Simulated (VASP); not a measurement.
## Al2Os (strained database structure), PBE single-point calculation: the unnamed code's output and VASP's

```cif
data_structure
_symmetry_space_group_name_H-M 'P 1'
_symmetry_Int_Tables_number 1
_cell_length_a 4.6979
_cell_length_b 4.6979
_cell_length_c 4.6979
_cell_angle_alpha 141.431
_cell_angle_beta 141.431
_cell_angle_gamma 55.687
_cell_volume 40.00
loop_
_atom_site_label
_atom_site_type_symbol
_atom_site_fract_x
_atom_site_fract_y
_atom_site_fract_z
_atom_site_occupancy
Al1 Al 0.33883 0.33883 0.00000 1
Al2 Al 0.66117 0.66117 0.00000 1
Os1 Os 0.00000 0.00000 0.00000 1
```

The unnamed code printed

```
SCF 1 converged in 6 iterations: F = -12461.086603 eV  dr2 = 9.16e-11
  greatest PAW one-centre occupation: 1.000 electrons in one spin orbital (limit 2), on the Os atom at site 2 (counted from 0), in its partial waves of l = 0
NSCF: frozen V_eff on 12 k-points
SCF converged after 6 iterations
Free energy (F): -12461.086603 eV
Harris-Foulkes:  -12461.086603 eV  (|F-HF|=7.46e-11)
Internal energy: -12461.086603 eV  (E = F + TS)
E sigma→0 (E₀):  -12461.086603 eV
Entropy (-TS):   -0.000000 eV (-0.000 meV/atom)
Fermi energy:    15.717692 eV
--- Per-component energies (eV) ---
  E_band       = -159.319319
  E_kinetic    = 617.933784
  E_local      = -1578.321105  (includes V_loc(G=0)·N_el)
  E_nonlocal   = 18.969020
  E_hartree    = 673.899022
  E_xc         = -350.371504
  E_vxc        = -347.439188  (∫ρ·V_xc dr)
  E_paw        = -9947.724253  (= ΣΔE_a)
  E_vpaw       = -218.259935  (= ΣTr[D̂ρ^β])
  E_aug_tail   = -0.000068  (compensation charges beyond the density's cutoff)
  E_ewald      = -1895.471499
  E_smearing   = -0.000000  (= −TS)
  E_closure    = 0.000000  (closes the sum)
  Σ components = -12461.086603   (vs F -12461.086603, Δ=0.00e0)
--- Forces (eV/Å), atoms counted from 1 ---
  atom   1  Al     0.00000000     0.00000000    -0.11647833
  atom   2  Al     0.00000000     0.00000000     0.11647833
  atom   3  Os     0.00000000     0.00000000     0.00000000
  max |Σ_I F_I| component: 1.58e-30 eV/Å
--- Stress (GPa, compression-positive) ---
       13.513596       0.000000       0.000000
        0.000000      13.513596       0.000000
        0.000000       0.000000       8.670414
  P = ⅓ Tr σ = 11.8992 GPa (118.992 kbar)
--- Band table (eV; the first three rows and the last of 163) ---
  k-point 0: bands = ["-70.2251", "-29.7140", "-29.7140", "-29.6128", "3.7696", "9.5103", "11.2808", "13.4396", "13.5113", "13.5113", "14.9193", "18.6303", "19.9311", "21.4638", "21.4638"]
  k-point 1: bands = ["-70.2245", "-29.7235", "-29.7229", "-29.6109", "4.0178", "9.7296", "11.4025", "12.5994", "13.1312", "14.4859", "14.5046", "18.5784", "19.7093", "21.0133", "21.0970"]
  k-point 2: bands = ["-70.2226", "-29.7492", "-29.7474", "-29.6056", "4.7404", "10.3290", "11.7694", "11.9754", "12.2771", "13.4641", "15.3365", "18.4433", "19.3182", "20.0568", "20.5300"]
  k-point 162: bands = ["-70.2251", "-29.7141", "-29.7141", "-29.6154", "5.9435", "6.2220", "11.0849", "12.6518", "14.1121", "14.1121", "14.9597", "18.5018", "18.5018", "22.0911", "22.1010"]
```

The two codes use different PAW datasets and cutoffs. VASP's cell holds 14 valence electrons and the unnamed code's 22. The unnamed code's stress includes a Pulay correction; VASP's doesn't.

**Question.** What does VASP give for the same cell and level of theory?

**Answer.** gap between bands v and c 0.36 eV; least direct gap 1.37 eV; pressure 11.9 GPa; largest force 0.12 eV/Å.

From OUTCAR

```
k-points           NKPTS =    163   k-points in BZ     NKDIM =    163   number of bands    NBANDS=     14

   NELECT =      14.0000    total number of electrons

   dimension x,y,z NGX =    36 NGY =   36 NGZ =   36
   dimension x,y,z NGXF=    72 NGYF=   72 NGZF=   72

  energy-cutoff  :      520.00
  volume of cell :       40.00
      direct lattice vectors                 reciprocal lattice vectors
    -1.551533213  1.551533213  4.154026517     0.000000000  0.322261874  0.120365144
     1.551533213 -1.551533213  4.154026517     0.322261874  0.000000000  0.120365144
     1.551533213  1.551533213 -4.154026517     0.322261874  0.322261874  0.000000000

 k-points in reciprocal lattice and weights: KPOINTS created by Atomic Simulation Env
   0.00000000  0.00000000  0.00000000       0.001
   0.08333333 -0.00000000  0.00000000       0.005
   0.16666667 -0.00000000  0.00000000       0.005
   0.25000000 -0.00000000  0.00000000       0.005
   0.33333333 -0.00000000  0.00000000       0.005
   0.41666667 -0.00000000  0.00000000       0.005
   0.50000000 -0.00000000  0.00000000       0.002
   0.08333333  0.08333333  0.00000000       0.005
   ...

 E-fermi :   9.9628

 k-point     1 :       0.0000    0.0000    0.0000
  band No.  band energies     occupation
      1      -1.9964      2.00000
      2       3.7528      2.00000
      3       5.5239      2.00000
      4       7.6830      2.00000
      5       7.7569      2.00000
      6       7.7569      2.00000
      7       9.1531      2.00000
      8      12.8723      0.00000
      9      14.2480      0.00000
     10      15.7716      0.00000
     11      15.7716      0.00000
     12      16.6215      0.00000
     13      16.6215      0.00000
     14      17.5816      0.00000

 k-point     2 :       0.0833   -0.0000    0.0000
  band No.  band energies     occupation
      1      -1.8554      2.00000
      2       3.8219      2.00000
      3       5.5779      2.00000
      4       6.9856      2.00000
      5       7.8007      2.00000
      6       8.2700      2.00000
      7       8.9557      2.00000
      8      12.9020      0.00000
      9      14.0504      0.00000
     10      15.0729      0.00000
     11      15.8852      0.00000
     12      16.2760      0.00000
     13      16.8963      0.00000
     14      18.7173      0.00000

 k-point     3 :       0.1667   -0.0000    0.0000
  band No.  band energies     occupation
      1      -1.4391      2.00000
      2       3.9982      2.00000
      3       5.6870      2.00000
      4       6.2873      2.00000
      5       7.9217      2.00000
      6       8.3951      2.00000
      7       8.4874      2.00000
      8      12.9717      0.00000
      9      13.2680      0.00000
     10      14.2853      0.00000
     11      16.0344      0.00000
     12      16.4066      0.00000
     13      17.7847      0.00000
     14      20.3646      0.00000

 k-point     4 :       0.2500   -0.0000    0.0000
  band No.  band energies     occupation
      1      -0.7684      2.00000
      2       4.1700      2.00000
      3       5.4679      2.00000
      4       6.0433      2.00000
      5       7.9227      2.00000
      6       8.0311      2.00000
      7       8.1303      2.00000
      8      12.0912      0.00000
      9      13.4117      0.00000
     10      13.9094      0.00000
     11      16.1682      0.00000
     12      17.0235      0.00000
     13      19.0950      0.00000
     14      20.5440      0.00000

 k-point     5 :       0.3333   -0.0000    0.0000
  band No.  band energies     occupation
      1       0.1195      2.00000
      2       4.1063      2.00000
      3       4.9972      2.00000
      4       6.1161      2.00000
      5       7.4855      2.00000
      6       7.5174      2.00000
      7       8.3050      2.00000
      8      11.3985      0.00000
      9      13.3411      0.00000
     10      14.2509      0.00000
     11      16.3422      0.00000
     12      17.6250      0.00000
     13      20.3423      0.00000
     14      20.3612      0.00000

 k-point     6 :       0.4167   -0.0000    0.0000
  band No.  band energies     occupation
      1       1.1519      2.00000
      2       3.5705      2.00000
      3       4.5650      2.00000
      4       6.3325      2.00000
      5       7.1253      2.00000
      6       7.1913      2.00000
      7       8.4522      2.00000
      8      11.0941      0.00000
      9      13.2073      0.00000
     10      14.7246      0.00000
     11      16.5520      0.00000
     12      17.9679      0.00000
     13      19.4005      0.00000
     14      20.7664      0.00000

 ...

  Total        3.3896307      3.3896307      2.1692477      0.0000000      0.0000000     -0.0000000
  in kB      135.7724183    135.7724183     86.8897057      0.0000000      0.0000000     -0.0000000
  external PRESSURE =     119.4781807 kB  Pullay stress =       0.0000000 kB

 POSITION                                       TOTAL-FORCE (eV/Angst)
 -----------------------------------------------------------------------------------
      0.00000      0.00000      2.81506         0.000000      0.000000     -0.122845
      0.00000      0.00000      5.49300        -0.000000     -0.000000      0.122845
      0.00000      0.00000      0.00000         0.000000      0.000000     -0.000000
 -----------------------------------------------------------------------------------
    total drift:                               -0.000000     -0.000000      0.000000

  FREE ENERGIE OF THE ION-ELECTRON SYSTEM (eV)
  ---------------------------------------------------
  free  energy   TOTEN  =       -20.3206347380 eV

  energy  without entropy=      -20.3206346782  energy(sigma->0) =      -20.32063471
```

The PBE single point behind this (3 atoms in its input) needed 2 min of wall time on one MPI rank of Intel Xeon Platinum 8488C. The command was `mpirun -np 1 vasp_std`. The host was shared with other jobs, which can slow a run.
